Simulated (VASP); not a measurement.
# RbRhO3 (Pm-3m) in VASP: further runs

Runs on RbRhO3. Level: PBEsol. Tasks: single point, relaxation of cell and atoms.

Program: VASP 6.6.1. These are calculated values, not measurements. Logs are shortened: lines on timing, memory, paths and dates and some standing lists are left out, and cuts for length are marked.

## 1. The cell of the first run

It takes space group Pm-3m (No. 221, cubic). The conventional cell has a = 3.930 Å, b = 3.930 Å, c = 3.930 Å, α = 90.00°, β = 90.00°, γ = 90.00°. Within 3.7 Å of Rb (site symmetry m-3m) lie 12 O at 2.78 Å and 8 Rh at 3.40 Å. Rh (site symmetry m-3m) has 6 O at 1.96 Å within 2.6 Å. Within 2.6 Å of O (site symmetry 4/mmm) lie 2 Rh at 1.96 Å.

## 2. Single point, PBEsol, collinear spin, ferromagnetic start

INCAR

```
SYSTEM = RbRhO3
PREC = Accurate
ENCUT = 520
EDIFF = 1E-6
ISMEAR = -1
SIGMA = 0.02
LREAL = .False.
LASPH = .True.
NELM = 150
ALGO = Normal
ISIF = 2
LWAVE = .False.
LCHARG = .False.
ISPIN = 2
MAGMOM = 0 0.5 0 0 0
LORBIT = 11
LMAXMIX = 4
GGA = PS
NBANDS = 33
```

KPOINTS

```
Automatic mesh
0
Gamma
  4 4 4
  0 0 0
```

POSCAR

```
RbRhO3
1.0
    3.9298490727      0.0000000000      0.0000000000
    0.0000000000      3.9298490727      0.0000000000
    0.0000000000      0.0000000000      3.9298490727
Rb Rh O
1 1 3
Direct
    0.0000000000      0.0000000000      0.0000000000
    0.5000000000      0.5000000000      0.5000000000
    0.5000000000      0.5000000000      0.0000000000
    0.5000000000      0.0000000000      0.5000000000
    0.0000000000      0.5000000000      0.5000000000
```

Potentials or basis: VASP PAW PBE potentials, release 64 (Rb_sv, Rh_pv, O).

Command:

```console
$ cat potpaw_PBE.64/Rb_sv/POTCAR potpaw_PBE.64/Rh_pv/POTCAR potpaw_PBE.64/O/POTCAR > POTCAR
$ mpirun -np 1 vasp_std > vasp.out
```

OUTCAR:

```text
SYSTEM = RbRhO3
   PREC = Accurate
   ENCUT = 520
   EDIFF = 1E-6
   ISMEAR = -1
   LREAL = .False.
   LASPH = .True.
   NELM = 150
   ISIF = 2
   ISPIN = 2
   LORBIT = 11
   GGA = PS

 ion  position               nearest neighbor table
   1  0.000  0.000  0.000-   3 2.78   4 2.78   5 2.78   4 2.78   5 2.78   3 2.78   5 2.78   5 2.78
                             3 2.78   4 2.78   4 2.78   3 2.78   2 3.40   2 3.40   2 3.40   2 3.40
   2  0.500  0.500  0.500-   3 1.96   4 1.96   5 1.96   3 1.96   4 1.96   5 1.96   1 3.40   1 3.40
                             1 3.40   1 3.40   1 3.40   1 3.40   1 3.40   1 3.40
   3  0.500  0.500  0.000-   2 1.96   2 1.96   1 2.78   1 2.78   1 2.78   1 2.78
   4  0.500  0.000  0.500-   2 1.96   2 1.96   1 2.78   1 2.78   1 2.78   1 2.78
   5  0.000  0.500  0.500-   2 1.96   2 1.96   1 2.78   1 2.78   1 2.78   1 2.78

  LATTYP: Found a simple cubic cell.
 ALAT       =     3.9298490727

  Lattice vectors:

 A1 = (   3.9298490727,   0.0000000000,   0.0000000000)
 A2 = (   0.0000000000,   3.9298490727,   0.0000000000)
 A3 = (   0.0000000000,   0.0000000000,   3.9298490727)

Analysis of symmetry for initial positions (statically):
=====================================================================
 Subroutine PRICEL returns:
 Original cell was already a primitive cell.

 Routine SETGRP: Setting up the symmetry group for a
 simple cubic supercell.

 Subroutine GETGRP returns: Found 48 space group operations
 (whereof 48 operations were pure point group operations)
 out of a pool of 48 trial point group operations.

The static configuration has the point symmetry O_h .

Analysis of symmetry for dynamics (positions and initial velocities):
=====================================================================
 Subroutine PRICEL returns:
 Original cell was already a primitive cell.

 Routine SETGRP: Setting up the symmetry group for a
 simple cubic supercell.

 Subroutine GETGRP returns: Found 48 space group operations
 (whereof 48 operations were pure point group operations)
 out of a pool of 48 trial point group operations.

The dynamic configuration has the point symmetry O_h .

Analysis of structural, dynamic, and magnetic symmetry:
=====================================================================
 Subroutine PRICEL returns:
 Original cell was already a primitive cell.

 Routine SETGRP: Setting up the symmetry group for a
 simple cubic supercell.

 Subroutine GETGRP returns: Found 48 space group operations
 (whereof 48 operations were pure point group operations)
 out of a pool of 48 trial point group operations.

The overall configuration has the point symmetry O_h .

 Subroutine INISYM returns: Found 48 space group operations
 (whereof 48 operations are pure point group operations),
 and found     1 'primitive' translations

----------------------------------------------------------------------------------------

                                     Primitive cell

  volume of cell :      60.6915

  direct lattice vectors                    reciprocal lattice vectors
     3.929849073  0.000000000  0.000000000     0.254462699  0.000000000  0.000000000
     0.000000000  3.929849073  0.000000000     0.000000000  0.254462699  0.000000000
     0.000000000  0.000000000  3.929849073     0.000000000  0.000000000  0.254462699

  length of vectors
     3.929849073  3.929849073  3.929849073     0.254462699  0.254462699  0.254462699

  position of ions in fractional coordinates (direct lattice)
     0.000000000  0.000000000  0.000000000
     0.500000000  0.500000000  0.500000000
     0.500000000  0.500000000  0.000000000
     0.500000000  0.000000000  0.500000000
     0.000000000  0.500000000  0.500000000

  ion indices of the primitive-cell ions
   primitive index   ion index
                 1           1
                 2           2
                 3           3
                 4           4
                 5           5

----------------------------------------------------------------------------------------

 KPOINTS: Automatic mesh

Automatic generation of k-mesh.
 Grid dimensions read from file:
 generate k-points for:    4    4    4

 Generating k-lattice:

  Cartesian coordinates                     Fractional coordinates (reciprocal lattice)
     0.063615675  0.000000000  0.000000000     0.250000000  0.000000000  0.000000000
     0.000000000  0.063615675  0.000000000     0.000000000  0.250000000  0.000000000
     0.000000000  0.000000000  0.063615675     0.000000000  0.000000000  0.250000000

  Length of vectors
     0.063615675  0.063615675  0.063615675

  Shift w.r.t. Gamma in fractional coordinates (k-lattice)
     0.000000000  0.000000000  0.000000000

 Subroutine IBZKPT returns following result:
 ===========================================

 Found     10 irreducible k-points:

 Following reciprocal coordinates:
            Coordinates               Weight
  0.000000  0.000000  0.000000      1.000000
  0.250000  0.000000  0.000000      6.000000
  0.500000  0.000000  0.000000      3.000000
  0.250000  0.250000  0.000000     12.000000
  0.500000  0.250000  0.000000     12.000000
  0.500000  0.500000  0.000000      3.000000
  0.250000  0.250000  0.250000      8.000000
  0.500000  0.250000  0.250000     12.000000
  0.500000  0.500000  0.250000      6.000000
  0.500000  0.500000  0.500000      1.000000
   k-points           NKPTS =     10   k-points in BZ     NKDIM =     10   number of bands    NBANDS=     33
   number of dos      NEDOS =    301   number of ions     NIONS =      5
   total plane-waves  NPLWV =  27000
   dimension x,y,z NGX =    30 NGY =   30 NGZ =   30
   dimension x,y,z NGXF=    60 NGYF=   60 NGZF=   60
   ions per type =               1   1   3
   NGX,Y,Z   is equivalent  to a cutoff of  12.69, 12.69, 12.69 a.u.
   NGXF,Y,Z  is equivalent  to a cutoff of  25.38, 25.38, 25.38 a.u.
 SYSTEM =  RbRhO3
   PREC   = accura    normal or accurate (medium, high low for compatibility)
   ISTART =      0    job   : 0-new  1-cont  2-samecut
   ICHARG =      2    charge: 1-file 2-atom 10-const
   ISPIN  =      2    spin polarized calculation?
   LNONCOLLINEAR =      F non collinear calculations
   LSORBIT =      F    spin-orbit coupling
   LASPH  =      T    aspherical Exc in radial PAW
   ENCUT  =  520.0 eV  38.22 Ry    6.18 a.u.   7.31  7.31  7.31*2*pi/ulx,y,z
   NELM   =    150;   NELMIN=  2; NELMDL= -5     # of ELM steps
   EDIFF  = 0.1E-05   stopping-criterion for ELM
   LREAL  =      F    real-space projection
   EDIFFG = 0.1E-04   stopping-criterion for IOM
   NSW    =      0    number of steps for IOM
   IBRION =     -1    ionic relax: 0-MD 1-quasi-New 2-CG
   NFREE  =      0    steps in history (QN), initial steepest desc. (CG)
   ISIF   =      2    stress and relaxation
   ISYM   =      2    0-nonsym 1-usesym 2-fastsym
   POTIM  = 0.5000    time-step for ionic-motion
   TEBEG  =    0.0;   TEEND  =   0.0 temperature during run
   PSTRESS=    0.0 pullay stress
   NELECT =      42.0000    total number of electrons
   NUPDOWN=      -1.0000    fix difference up-down
   EMIN   =  10.00;   EMAX   =-10.00  energy-range for DOS
   EFERMI =   0.00;   METHOD = LEGACY
   ISMEAR =    -1;   SIGMA  =   0.02  broadening in eV -4-tet -1-fermi 0-gaus
   EFERMI_NEDOS =   21; number of points for ismear=-14 and -15
   IALGO  =     38    algorithm
   IMIX   =      4    mixing-type and parameters
     AMIX     =   0.40;   BMIX     =  1.00
     AMIX_MAG =   1.60;   BMIX_MAG =  1.00
  volume/ion in A,a.u.               =      12.14        81.91
  Fermi-wavevector in a.u.,A,eV,Ry     =   1.448045  2.736408 28.529163  2.096834
  Thomas-Fermi vector in A             =   2.565931
   LORBIT       =     11    0 simple, 1 ext, 2 COOP (PROOUT), +10 PAW based schemes
   GGA     = PS    functional components
   LHFCALC =     F    Hartree Fock is set to
   AEXX    =    0.0000 exact exchange contribution
   IVDW    =     0    specifies the selected vdW correction
   LEPSILON=     F    determine dielectric tensor
   LRPA    =     F    only Hartree local field effects (RPA)
 spin polarized calculation
  energy-cutoff  :      520.00
  volume of cell :       60.69
 maximum number of plane-waves:      1666
 NGX is ok and might be reduce to    30
   NGX = 15   NGY = 15   NGZ = 15

 number of electron      41.9999993 magnetization       0.2644774

 Free energy of the ion-electron system (eV)
  ---------------------------------------------------
  ext. energy  EPLUGINS =         0.00000000
  ---------------------------------------------------
  free energy    TOTEN  =       -28.87807706 eV

  energy without entropy =      -28.86993124  energy(sigma->0) =      -28.87400415

 E-fermi :   3.8802     XC(G=0): -11.6867

 val. band max:        3.8211199494   @ k =   0.5000   0.5000   0.0000
 cond. band min:       3.8883235841   @ k =   0.5000   0.2500   0.0000
 fundamental gap:      0.0672036348
 Fermi energy:         3.8801794183

 spin component 1

 k-point     1 :       0.0000    0.0000    0.0000
  band No.  band energies     occupation
      1     -44.5244      1.00000
      2     -44.5244      1.00000
      3     -44.5244      1.00000
      4     -20.2803      1.00000
      5     -14.4676      1.00000
      6     -13.7846      1.00000
[... 25 lines left out ...]
     32      20.4561      0.00000
     33      20.4561      0.00000

 k-point     2 :       0.2500    0.0000    0.0000
  band No.  band energies     occupation
      1     -44.5292      1.00000
      2     -44.5242      1.00000
      3     -44.5242      1.00000
      4     -20.2236      1.00000
      5     -14.4527      1.00000
      6     -13.7709      1.00000
[... 25 lines left out ...]
     32      20.5216      0.00000
     33      20.7785      0.00000
[... 250 lines left out ...]
     32      18.4495      0.00000
     33      18.4495      0.00000

 k-point    10 :       0.5000    0.5000    0.5000
  band No.  band energies     occupation
      1     -44.5329      1.00000
      2     -44.5329      1.00000
      3     -44.5329      1.00000
      4     -20.0455      1.00000
      5     -13.3630      1.00000
      6     -13.3630      1.00000
[... 25 lines left out ...]
     32      19.3190      0.00000
     33      19.3190      0.00000
 Fermi energy:         3.8801794183

 spin component 2

 k-point     1 :       0.0000    0.0000    0.0000
  band No.  band energies     occupation
      1     -44.4207      1.00000
      2     -44.4207      1.00000
      3     -44.4207      1.00000
      4     -20.2780      1.00000
      5     -14.4058      1.00000
      6     -13.7164      1.00000
[... 25 lines left out ...]
     32      20.4948      0.00000
     33      20.4948      0.00000

 k-point     2 :       0.2500    0.0000    0.0000
  band No.  band energies     occupation
      1     -44.4255      1.00000
      2     -44.4204      1.00000
      3     -44.4204      1.00000
      4     -20.2218      1.00000
      5     -14.3899      1.00000
      6     -13.7025      1.00000
[... 25 lines left out ...]
     32      20.5554      0.00000
     33      20.8101      0.00000
[... 250 lines left out ...]
     32      18.4856      0.00000
     33      18.4856      0.00000

 k-point    10 :       0.5000    0.5000    0.5000
  band No.  band energies     occupation
      1     -44.4292      1.00000
      2     -44.4292      1.00000
      3     -44.4292      1.00000
      4     -20.0449      1.00000
      5     -13.2927      1.00000
      6     -13.2927      1.00000
[... 25 lines left out ...]
     32      19.3584      0.00000
     33      19.3584      0.00000

------------------------ aborting loop because EDIFF is reached ----------------------------------------

  FORCE on cell =-STRESS in cart. coord.  units (eV):
  Direction    XX          YY          ZZ          XY          YZ          ZX
  --------------------------------------------------------------------------------------
  -------------------------------------------------------------------------------------
  Total        0.0334564      0.0334564      0.0334564      0.0000000     -0.0000000      0.0000000
  in kB        0.8832076      0.8832076      0.8832076      0.0000000     -0.0000000      0.0000000
  external PRESSURE =       0.8832076 kB  Pullay stress =       0.0000000 kB

 VOLUME and BASIS-vectors are now :
 -----------------------------------------------------------------------------
  energy-cutoff  :      520.00
  volume of cell :       60.69
      direct lattice vectors                 reciprocal lattice vectors
     3.929849073  0.000000000  0.000000000     0.254462699  0.000000000  0.000000000
     0.000000000  3.929849073  0.000000000     0.000000000  0.254462699  0.000000000
     0.000000000  0.000000000  3.929849073     0.000000000  0.000000000  0.254462699

 POSITION                                       TOTAL-FORCE (eV/Angst)
 -----------------------------------------------------------------------------------
      0.00000      0.00000      0.00000         0.000000      0.000000      0.000000
      1.96492      1.96492      1.96492         0.000000      0.000000      0.000000
      1.96492      1.96492      0.00000         0.000000      0.000000      0.000000
      1.96492      0.00000      1.96492         0.000000      0.000000      0.000000
      0.00000      1.96492      1.96492         0.000000      0.000000      0.000000
 -----------------------------------------------------------------------------------
    total drift:                                0.000000      0.000000     -0.000000

  FREE ENERGIE OF THE ION-ELECTRON SYSTEM (eV)
  ---------------------------------------------------
  free  energy   TOTEN  =       -28.8780770598 eV

  energy  without entropy=      -28.8699312406  energy(sigma->0) =      -28.87400415

 total charge

# of ion       s       p       d       tot
------------------------------------------
    1        1.946   5.361   0.064   7.370
    2        0.356   6.418   6.758  13.532
    3        1.565   3.371   0.000   4.936
    4        1.565   3.371   0.000   4.936
    5        1.565   3.371   0.000   4.936
--------------------------------------------------
tot          6.997  21.890   6.822  35.709

 magnetization (x)

# of ion       s       p       d       tot
------------------------------------------
    1        0.000  -0.000   0.001   0.001
    2       -0.000  -0.001   0.123   0.121
    3        0.000   0.038   0.000   0.039
    4        0.000   0.038   0.000   0.039
    5        0.000   0.038   0.000   0.039
--------------------------------------------------
tot          0.001   0.114   0.123   0.239
```

It took 58 s on 1 thread of Intel Xeon 8259CL, shared host; peak memory 0.2 GiB.

What came out:

- Free energy: -28.8781 eV
- Pressure: 0.1 GPa
- Net moment: 0.26 μB per cell
- Site moments: Rb +0.00; Rh +0.12; O +0.04 μB
- Valence electrons inside the program's atomic spheres: Rb 7.37; Rh 13.53; O 4.94

Caveat: the k points lie up to 0.40 Å⁻¹ apart; the PAW data sets were made with another functional, which shifts forces and pressure a little.

## 3. Relaxation of cell and atoms, PBEsol, collinear spin, ferromagnetic start

This run uses another cell than the first one, of 13.21 Å³/atom.

INCAR

```
SYSTEM = RbRhO3
  PREC = Accurate
  ENCUT = 600
  EDIFF = 1E-7
  ISMEAR = -1
  SIGMA = 0.02
  LREAL = .FALSE.
  LASPH = .TRUE.
  NELM = 150
  ALGO = Normal
  ISIF = 3
  LWAVE = .FALSE.
  LCHARG = .FALSE.
  ISPIN = 2
  MAGMOM = 0 0.5 0 0 0
  LORBIT = 11
  LMAXMIX = 4
  GGA = PS
  IBRION = 2
  NSW = 60
  EDIFFG = -0.02
```

KPOINTS

```
Automatic mesh
0
G
  4 4 4
  0 0 0
```

Edit POSCAR of step 2 so:

```diff
@@ -2,5 +2,5 @@
 1.0
-    3.9298490727      0.0000000000      0.0000000000
-    0.0000000000      3.9298490727      0.0000000000
-    0.0000000000      0.0000000000      3.9298490727
+    4.0427080000      0.0000000000      0.0000000000
+    0.0000000000      4.0427080000      0.0000000000
+    0.0000000000      0.0000000000      4.0427080000
 Rb Rh O
```

Potentials or basis: VASP PAW PBE potentials, release 64 (Rb_sv, Rh_pv, O).

Command:

```console
$ cat potpaw_PBE.64/Rb_sv/POTCAR potpaw_PBE.64/Rh_pv/POTCAR potpaw_PBE.64/O/POTCAR > POTCAR
$ mpirun -np 1 vasp_std > vasp.out
```

Run time: 2.1 min. Hardware: 1 thread of Intel Xeon 8259CL, shared host; peak memory 0.23 GiB.

It converged, with:

| Item | Value |
| --- | --- |
| Free energy | -28.8946 eV |
| Relaxed volume | 12.12 Å³/atom |
| Relaxed cell | a = 3.928 Å, b = 3.928 Å, c = 3.928 Å, α = 90.00°, β = 90.00°, γ = 90.00° |
| Space group after relaxing (to 0.1 Å) | Pm-3m (No. 221) |
| Energy gained by relaxing | 40.4 meV/atom |
| Ionic steps | 3 |
| Pressure after relaxing | 0.1 GPa |
| Net moment | 0.26 μB per cell |
| Site moments | Rb +0.00; Rh +0.12; O +0.04 μB |
| Valence electrons inside the program's atomic spheres | Rb 7.37; Rh 13.54; O 4.93 |

Step by step:
```tsv
step	energy change (eV)	largest force (eV/Å)	pressure (GPa)	volume (Å³)
1	0.0000	0.0000	-10.53	66.07
2	-0.1429	0.0000	7.80	58.11
3	-0.2020	0.0000	0.07	60.62
```

Final structure:
```
Rb Rh O
1.0
     3.92834    0.00000    0.00000
     0.00000    3.92834    0.00000
     0.00000    0.00000    3.92834
Rb Rh O
1 1 3
Direct
  0.00000 0.00000 0.00000
  0.50000 0.50000 0.50000
  0.50000 0.50000 0.00000
  0.50000 0.00000 0.50000
  0.00000 0.50000 0.50000
```

Levels at points of the mesh, in eV from the Fermi level:
Spin up:
```
           k point  band 18  band 19  band 20  band 21  band 22  band 23  band 24  band 25
(0.00, 0.00, 0.00)    -1.94    -1.94    -1.32    -1.32    -1.32    -1.06    -1.06     6.97
(0.50, 0.00, 0.00)    -2.46    -1.88    -1.88    -1.05     0.11     0.11     2.44     9.03
(0.50, 0.50, 0.00)    -1.81    -0.90    -0.06    -0.06     0.15     0.61     5.06     9.71
(0.50, 0.50, 0.50)    -0.85    -0.85     0.62     0.62     0.62     5.07     5.07     8.36
```
Spin down:
```csv
k point,band 18,band 19,band 20,band 21,band 22,band 23
"(0.00, 0.00, 0.00)",-1.85,-1.85,-1.25,-1.25,-1.25,-0.99
"(0.50, 0.00, 0.00)",-2.38,-1.81,-1.81,-0.98,0.22,0.22
"(0.50, 0.50, 0.00)",-1.73,-0.80,0.05,0.05,0.26,0.67
"(0.50, 0.50, 0.50)",-0.76,-0.76,0.73,0.73,0.73,5.12
```

Caveat: the k points lie up to 0.40 Å⁻¹ apart in the final cell; the PAW data sets were made with another functional, which shifts forces and pressure a little.
